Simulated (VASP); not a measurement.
# LiZn (Fd-3m) in VASP: single point with PBEsol

Aim: the single point of LiZn with PBEsol.

Program: VASP 6.6.1. These are calculated values, not measurements. Logs are shortened: lines on timing, memory, paths and dates and some standing lists are left out, and cuts for length are marked.

### 1 The cell of the first run

The structure is cubic, space group Fd-3m (No. 227). Conventional cell: a = 6.234 Å, b = 6.234 Å, c = 6.234 Å, α = 90.00°, β = 90.00°, γ = 90.00°. Within 3.6 Å of Li (site symmetry -43m) lie 10 Zn at 2.70 to 3.12 Å and 4 Li at 2.70 Å. Within 3.6 Å of Zn (site symmetry -43m) lie 4 Zn at 2.70 Å and 10 Li at 2.70 to 3.12 Å.

### 2 Single point, PBEsol

Contents of INCAR:

```
  PREC = Accurate
  ENCUT = 750
  EDIFF = 1E-6
  ISMEAR = 1
  SIGMA = 0.1
  LREAL = False
  LASPH = True
  NELM = 120
  ALGO = Normal
  ISIF = 2
  LWAVE = False
  LCHARG = False
  GGA = PS
  NBANDS = 23
  GGA_COMPAT = False
```

Contents of KPOINTS:

```
Automatic mesh
0
Gamma
  4 4 4
```

Contents of POSCAR:

```
LiZn
1.0
    0.0000000000      3.1170000000      3.1170000000
    3.1170000000      0.0000000000      3.1170000000
    3.1170000000      3.1170000000      0.0000000000
Li Zn
2 2
Direct
    0.0000000000      0.0000000000      0.0000000000
    0.2500000000      0.2500000000      0.2500000000
    0.5000000000      0.5000000000      0.5000000000
    0.7500000000      0.7500000000      0.7500000000
```

Potentials or basis: VASP PAW PBE potentials, release 64 (Li_sv, Zn).

Started as:

```bash
$ cat potpaw_PBE.64/Li_sv/POTCAR potpaw_PBE.64/Zn/POTCAR > POTCAR
$ mpirun -np 1 vasp_std > vasp.out
```

OUTCAR:

```text
PREC = Accurate
   ENCUT = 750
   EDIFF = 1E-6
   ISMEAR = 1
   LREAL = False
   LASPH = True
   NELM = 120
   ISIF = 2
   GGA = PS

 ion  position               nearest neighbor table
   1  0.000  0.000  0.000-   4 2.70   4 2.70   4 2.70   4 2.70
   2  0.250  0.250  0.250-   3 2.70   3 2.70   3 2.70   3 2.70
   3  0.500  0.500  0.500-   2 2.70   2 2.70   2 2.70   4 2.70   4 2.70   4 2.70   4 2.70   2 2.70

   4  0.750  0.750  0.750-   3 2.70   3 2.70   3 2.70   1 2.70   1 2.70   1 2.70   3 2.70   1 2.70

  LATTYP: Found a face centered cubic cell.
 ALAT       =     6.2340000000

  Lattice vectors:

 A1 = (   0.0000000000,   3.1170000000,   3.1170000000)
 A2 = (   3.1170000000,   0.0000000000,   3.1170000000)
 A3 = (   3.1170000000,   3.1170000000,   0.0000000000)

Analysis of symmetry for initial positions (statically):
=====================================================================
 Subroutine PRICEL returns:
 Original cell was already a primitive cell.

 Routine SETGRP: Setting up the symmetry group for a
 face centered cubic supercell.

 Subroutine GETGRP returns: Found 48 space group operations
 (whereof 24 operations were pure point group operations)
 out of a pool of 48 trial point group operations.

The static configuration has the point symmetry T_d .
 The point group associated with its full space group is O_h .

Analysis of symmetry for dynamics (positions and initial velocities):
=====================================================================
 Subroutine PRICEL returns:
 Original cell was already a primitive cell.

 Routine SETGRP: Setting up the symmetry group for a
 face centered cubic supercell.

 Subroutine GETGRP returns: Found 48 space group operations
 (whereof 24 operations were pure point group operations)
 out of a pool of 48 trial point group operations.

The dynamic configuration has the point symmetry T_d .
 The point group associated with its full space group is O_h .

 Subroutine INISYM returns: Found 48 space group operations
 (whereof 24 operations are pure point group operations),
 and found     1 'primitive' translations

----------------------------------------------------------------------------------------

                                     Primitive cell

  volume of cell :      60.5676

  direct lattice vectors                    reciprocal lattice vectors
     0.000000000  3.117000000  3.117000000    -0.160410651  0.160410651  0.160410651
     3.117000000  0.000000000  3.117000000     0.160410651 -0.160410651  0.160410651
     3.117000000  3.117000000  0.000000000     0.160410651  0.160410651 -0.160410651

  length of vectors
     4.408103674  4.408103674  4.408103674     0.277839398  0.277839398  0.277839398

  position of ions in fractional coordinates (direct lattice)
     0.000000000  0.000000000  0.000000000
     0.250000000  0.250000000  0.250000000
     0.500000000  0.500000000  0.500000000
     0.750000000  0.750000000  0.750000000

  ion indices of the primitive-cell ions
   primitive index   ion index
                 1           1
                 2           2
                 3           3
                 4           4

----------------------------------------------------------------------------------------

 KPOINTS: Automatic mesh

Automatic generation of k-mesh.
 Grid dimensions read from file:
 generate k-points for:    4    4    4

 Generating k-lattice:

  Cartesian coordinates                     Fractional coordinates (reciprocal lattice)
    -0.040102663  0.040102663  0.040102663     0.250000000  0.000000000  0.000000000
     0.040102663 -0.040102663  0.040102663     0.000000000  0.250000000  0.000000000
     0.040102663  0.040102663 -0.040102663     0.000000000  0.000000000  0.250000000

  Length of vectors
     0.069459850  0.069459850  0.069459850

  Shift w.r.t. Gamma in fractional coordinates (k-lattice)
     0.000000000  0.000000000  0.000000000

 Subroutine IBZKPT returns following result:
 ===========================================

 Found      8 irreducible k-points:

 Following reciprocal coordinates:
            Coordinates               Weight
  0.000000  0.000000  0.000000      1.000000
  0.250000  0.000000  0.000000      8.000000
  0.500000  0.000000  0.000000      4.000000
  0.250000  0.250000  0.000000      6.000000
  0.500000  0.250000  0.000000     24.000000
 -0.250000  0.250000  0.000000     12.000000
  0.500000  0.500000  0.000000      3.000000
 -0.250000  0.500000  0.250000      6.000000
   k-points           NKPTS =      8   k-points in BZ     NKDIM =      8   number of bands    NBANDS=     23
   number of dos      NEDOS =    301   number of ions     NIONS =      4
   total plane-waves  NPLWV =  64000
   dimension x,y,z NGX =    40 NGY =   40 NGZ =   40
   dimension x,y,z NGXF=    80 NGYF=   80 NGZF=   80
   ions per type =               2   2
   NGX,Y,Z   is equivalent  to a cutoff of  15.09, 15.09, 15.09 a.u.
   NGXF,Y,Z  is equivalent  to a cutoff of  30.17, 30.17, 30.17 a.u.
 SYSTEM =  unknown system
   PREC   = accura    normal or accurate (medium, high low for compatibility)
   ISTART =      0    job   : 0-new  1-cont  2-samecut
   ICHARG =      2    charge: 1-file 2-atom 10-const
   ISPIN  =      1    spin polarized calculation?
   LNONCOLLINEAR =      F non collinear calculations
   LSORBIT =      F    spin-orbit coupling
   LASPH  =      T    aspherical Exc in radial PAW
   ENCUT  =  750.0 eV  55.12 Ry    7.42 a.u.   9.84  9.84  9.84*2*pi/ulx,y,z
   NELM   =    120;   NELMIN=  2; NELMDL= -5     # of ELM steps
   EDIFF  = 0.1E-05   stopping-criterion for ELM
   LREAL  =      F    real-space projection
   EDIFFG = 0.1E-04   stopping-criterion for IOM
   NSW    =      0    number of steps for IOM
   IBRION =     -1    ionic relax: 0-MD 1-quasi-New 2-CG
   NFREE  =      0    steps in history (QN), initial steepest desc. (CG)
   ISIF   =      2    stress and relaxation
   ISYM   =      2    0-nonsym 1-usesym 2-fastsym
   POTIM  = 0.5000    time-step for ionic-motion
   TEBEG  =    0.0;   TEEND  =   0.0 temperature during run
   PSTRESS=    0.0 pullay stress
   NELECT =      30.0000    total number of electrons
   NUPDOWN=      -1.0000    fix difference up-down
   EMIN   =  10.00;   EMAX   =-10.00  energy-range for DOS
   EFERMI =   0.00;   METHOD = LEGACY
   ISMEAR =     1;   SIGMA  =   0.10  broadening in eV -4-tet -1-fermi 0-gaus
   EFERMI_NEDOS =   21; number of points for ismear=-14 and -15
   IALGO  =     38    algorithm
   IMIX   =      4    mixing-type and parameters
     AMIX     =   0.40;   BMIX     =  1.00
     AMIX_MAG =   1.60;   BMIX_MAG =  1.00
  volume/ion in A,a.u.               =      15.14       102.18
  Fermi-wavevector in a.u.,A,eV,Ry     =   1.295294  2.447751 22.827682  1.677787
  Thomas-Fermi vector in A             =   2.426823
   LORBIT       =      0    0 simple, 1 ext, 2 COOP (PROOUT), +10 PAW based schemes
   GGA     = PS    functional components
   LHFCALC =     F    Hartree Fock is set to
   AEXX    =    0.0000 exact exchange contribution
   IVDW    =     0    specifies the selected vdW correction
   LEPSILON=     F    determine dielectric tensor
   LRPA    =     F    only Hartree local field effects (RPA)
 non-spin polarized calculation
 Methfessel and Paxton  Order N= 1 SIGMA  =   0.10
  energy-cutoff  :      750.00
  volume of cell :       60.57
 maximum number of plane-waves:      2840
   NGX = 19   NGY = 19   NGZ = 19

 number of electron      30.0000008 magnetization

 Free energy of the ion-electron system (eV)
  ---------------------------------------------------
  ext. energy  EPLUGINS =         0.00000000
  ---------------------------------------------------
  free energy    TOTEN  =        -7.86016272 eV

  energy without entropy =       -7.84775854  energy(sigma->0) =       -7.85602799

 E-fermi :   1.7913     XC(G=0):  -9.7943

 val. band max:        1.7772764043   @ k =   0.5000   0.2500   0.0000
 cond. band min:       1.8074124794   @ k =   0.2500   0.2500   0.0000
 fundamental gap:      0.0301360751
 Fermi energy:         1.7912576674

 k-point     1 :       0.0000    0.0000    0.0000
  band No.  band energies     occupation
      1     -43.4942      2.00000
      2     -43.4439      2.00000
      3      -5.6778      2.00000
      4      -5.3686      2.00000
      5      -5.3686      2.00000
      6      -5.3686      2.00000
[... 15 lines left out ...]
     22       7.8772      0.00000
     23       7.8772      0.00000

 k-point     2 :       0.2500    0.0000    0.0000
  band No.  band energies     occupation
      1     -43.4888      2.00000
      2     -43.4491      2.00000
      3      -5.4137      2.00000
      4      -5.4137      2.00000
      5      -5.3732      2.00000
      6      -5.3054      2.00000
[... 15 lines left out ...]
     22       8.3454      0.00000
     23      10.1020      0.00000

 k-point     3 :       0.5000    0.0000    0.0000
  band No.  band energies     occupation
      1     -43.4814      2.00000
      2     -43.4563      2.00000
      3      -5.3833      2.00000
      4      -5.3833      2.00000
      5      -5.3514      2.00000
      6      -5.3127      2.00000
[... 15 lines left out ...]
     22      11.9252      0.00000
     23      12.4011      0.00000

 k-point     4 :       0.2500    0.2500    0.0000
  band No.  band energies     occupation
      1     -43.4867      2.00000
      2     -43.4511      2.00000
      3      -5.4654      2.00000
      4      -5.3702      2.00000
      5      -5.3702      2.00000
      6      -5.2625      2.00000
[... 15 lines left out ...]
     22      10.3055      0.00000
     23      10.3055      0.00000

 k-point     5 :       0.5000    0.2500    0.0000
  band No.  band energies     occupation
      1     -43.4777      2.00000
      2     -43.4600      2.00000
      3      -5.4586      2.00000
      4      -5.3902      2.00000
      5      -5.3661      2.00000
      6      -5.2400      2.00000
[... 15 lines left out ...]
     22      11.8432      0.00000
     23      12.6861      0.00000

 k-point     6 :      -0.2500    0.2500    0.0000
  band No.  band energies     occupation
      1     -43.4814      2.00000
      2     -43.4563      2.00000
      3      -5.4413      2.00000
      4      -5.4255      2.00000
      5      -5.3187      2.00000
      6      -5.2867      2.00000
[... 15 lines left out ...]
     22       9.9181      0.00000
     23      12.1056      0.00000

 k-point     7 :       0.5000    0.5000    0.0000
  band No.  band energies     occupation
      1     -43.4688      2.00000
      2     -43.4688      2.00000
      3      -5.3928      2.00000
      4      -5.3928      2.00000
      5      -5.3797      2.00000
      6      -5.3797      2.00000
[... 15 lines left out ...]
     22      11.9988      0.00000
     23      14.3442      0.00000

 k-point     8 :      -0.2500    0.5000    0.2500
  band No.  band energies     occupation
      1     -43.4688      2.00000
      2     -43.4688      2.00000
      3      -5.4544      2.00000
      4      -5.4544      2.00000
      5      -5.2714      2.00000
      6      -5.2714      2.00000
[... 15 lines left out ...]
     22      12.7547      0.00000
     23      12.9067      0.00000

------------------------ aborting loop because EDIFF is reached ----------------------------------------

  FORCE on cell =-STRESS in cart. coord.  units (eV):
  Direction    XX          YY          ZZ          XY          YZ          ZX
  --------------------------------------------------------------------------------------
  -------------------------------------------------------------------------------------
  Total       -1.1968384     -1.1968384     -1.1968384     -0.0000000      0.0000000     -0.0000000
  in kB      -31.6596200    -31.6596200    -31.6596200     -0.0000000      0.0000000     -0.0000000
  external PRESSURE =     -31.6596200 kB  Pullay stress =       0.0000000 kB

 VOLUME and BASIS-vectors are now :
 -----------------------------------------------------------------------------
  energy-cutoff  :      750.00
  volume of cell :       60.57
      direct lattice vectors                 reciprocal lattice vectors
     0.000000000  3.117000000  3.117000000    -0.160410651  0.160410651  0.160410651
     3.117000000  0.000000000  3.117000000     0.160410651 -0.160410651  0.160410651
     3.117000000  3.117000000  0.000000000     0.160410651  0.160410651 -0.160410651

 POSITION                                       TOTAL-FORCE (eV/Angst)
 -----------------------------------------------------------------------------------
      0.00000      0.00000      0.00000         0.000000      0.000000      0.000000
      1.55850      1.55850      1.55850        -0.000000     -0.000000     -0.000000
      3.11700      3.11700      3.11700         0.000000     -0.000000     -0.000000
      4.67550      4.67550      4.67550        -0.000000      0.000000      0.000000
 -----------------------------------------------------------------------------------
    total drift:                               -0.000000     -0.000000      0.000000

  FREE ENERGIE OF THE ION-ELECTRON SYSTEM (eV)
  ---------------------------------------------------
  free  energy   TOTEN  =        -7.8601627173 eV

  energy  without entropy=       -7.8477585408  energy(sigma->0) =       -7.85602799
```

It took 15 s on 1 thread of Intel Xeon Platinum 8559C (Emerald Rapids), shared host; peak memory 0.23 GiB.

Results:

```yaml
Free_energy: -7.8602 eV
Pressure: -3.2 GPa
Band_gap_on_the_k_mesh: zero (band 15 reaches 5.22 eV, above the bottom of band 16 at 0.37 eV)
```

Caveat: the k points lie up to 0.44 Å⁻¹ apart; the PAW data sets were made with another functional, which shifts forces and pressure a little.
